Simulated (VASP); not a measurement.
Input of a VASP 6.6.1 run:

INCAR

```
PREC = Accurate
ENCUT = 520
EDIFF = 1E-7
ISMEAR = -1
SIGMA = 0.05
LREAL = F
LASPH = T
NELM = 100
ALGO = Normal
ISIF = 2
LWAVE = F
LCHARG = F
LDIPOL = T
IDIPOL = 3
DIPOL = 0.5 0.5 0.500
GGA = PE
NBANDS = 60
```

KPOINTS

```
regular mesh
0
Gamma
  7 7 1
```

Contents of POSCAR:

```
MgPd3
1.0
    3.9762335000      0.0000000000      0.0000000000
    0.0000000000      3.9762335000      0.0000000000
    0.0000000000      0.0000000000     24.6703390000
Pd Mg
9 3
Direct
    0.5000000000      0.0000000000      0.3040087937
    0.0000000000      0.5000000000      0.3040087937
    0.0000000000      0.0000000000      0.3824052762
    0.0000000000      0.5000000000      0.4608017587
    0.5000000000      0.0000000000      0.4608017587
    0.5000000000      0.5000000000      0.5391982413
    0.5000000000      0.0000000000      0.6175947238
    0.0000000000      0.5000000000      0.6175947238
    0.0000000000      0.0000000000      0.6959912063
    0.5000000000      0.5000000000      0.3824052762
    0.0000000000      0.0000000000      0.5391982413
    0.5000000000      0.5000000000      0.6959912063
```

Potentials or basis: VASP PAW PBE potentials, release 64 (Pd, Mg).

Command:

```bash
$ cat potpaw_PBE.64/Pd/POTCAR potpaw_PBE.64/Mg/POTCAR > POTCAR
$ mpirun -np 1 vasp_std > vasp.out
```

Q: Estimate the band gap on the k mesh.

A: None (metal or under the smearing width).

Q: Estimate the largest force.

A: 0.383 eV/Å.

Forces on the atoms (eV/Å):
```
Pd   0.000  0.000  0.029
Pd   0.000  0.000  0.029
Pd   0.000  0.000 -0.130
Pd   0.000  0.000  0.055
Pd   0.000  0.000  0.055
Pd   0.000  0.000 -0.100
Pd   0.000  0.000  0.228
Pd   0.000  0.000  0.228
Pd   0.000  0.000 -0.063
Mg   0.000  0.000 -0.383
Mg   0.000  0.000  0.017
Mg   0.000  0.000  0.035
```

The PBE single point behind this (12 atoms in its input) took 6.2 min (wall time) on one MPI rank of Intel Xeon 6975P-C (Granite Rapids). The host was shared, so the time is rough.
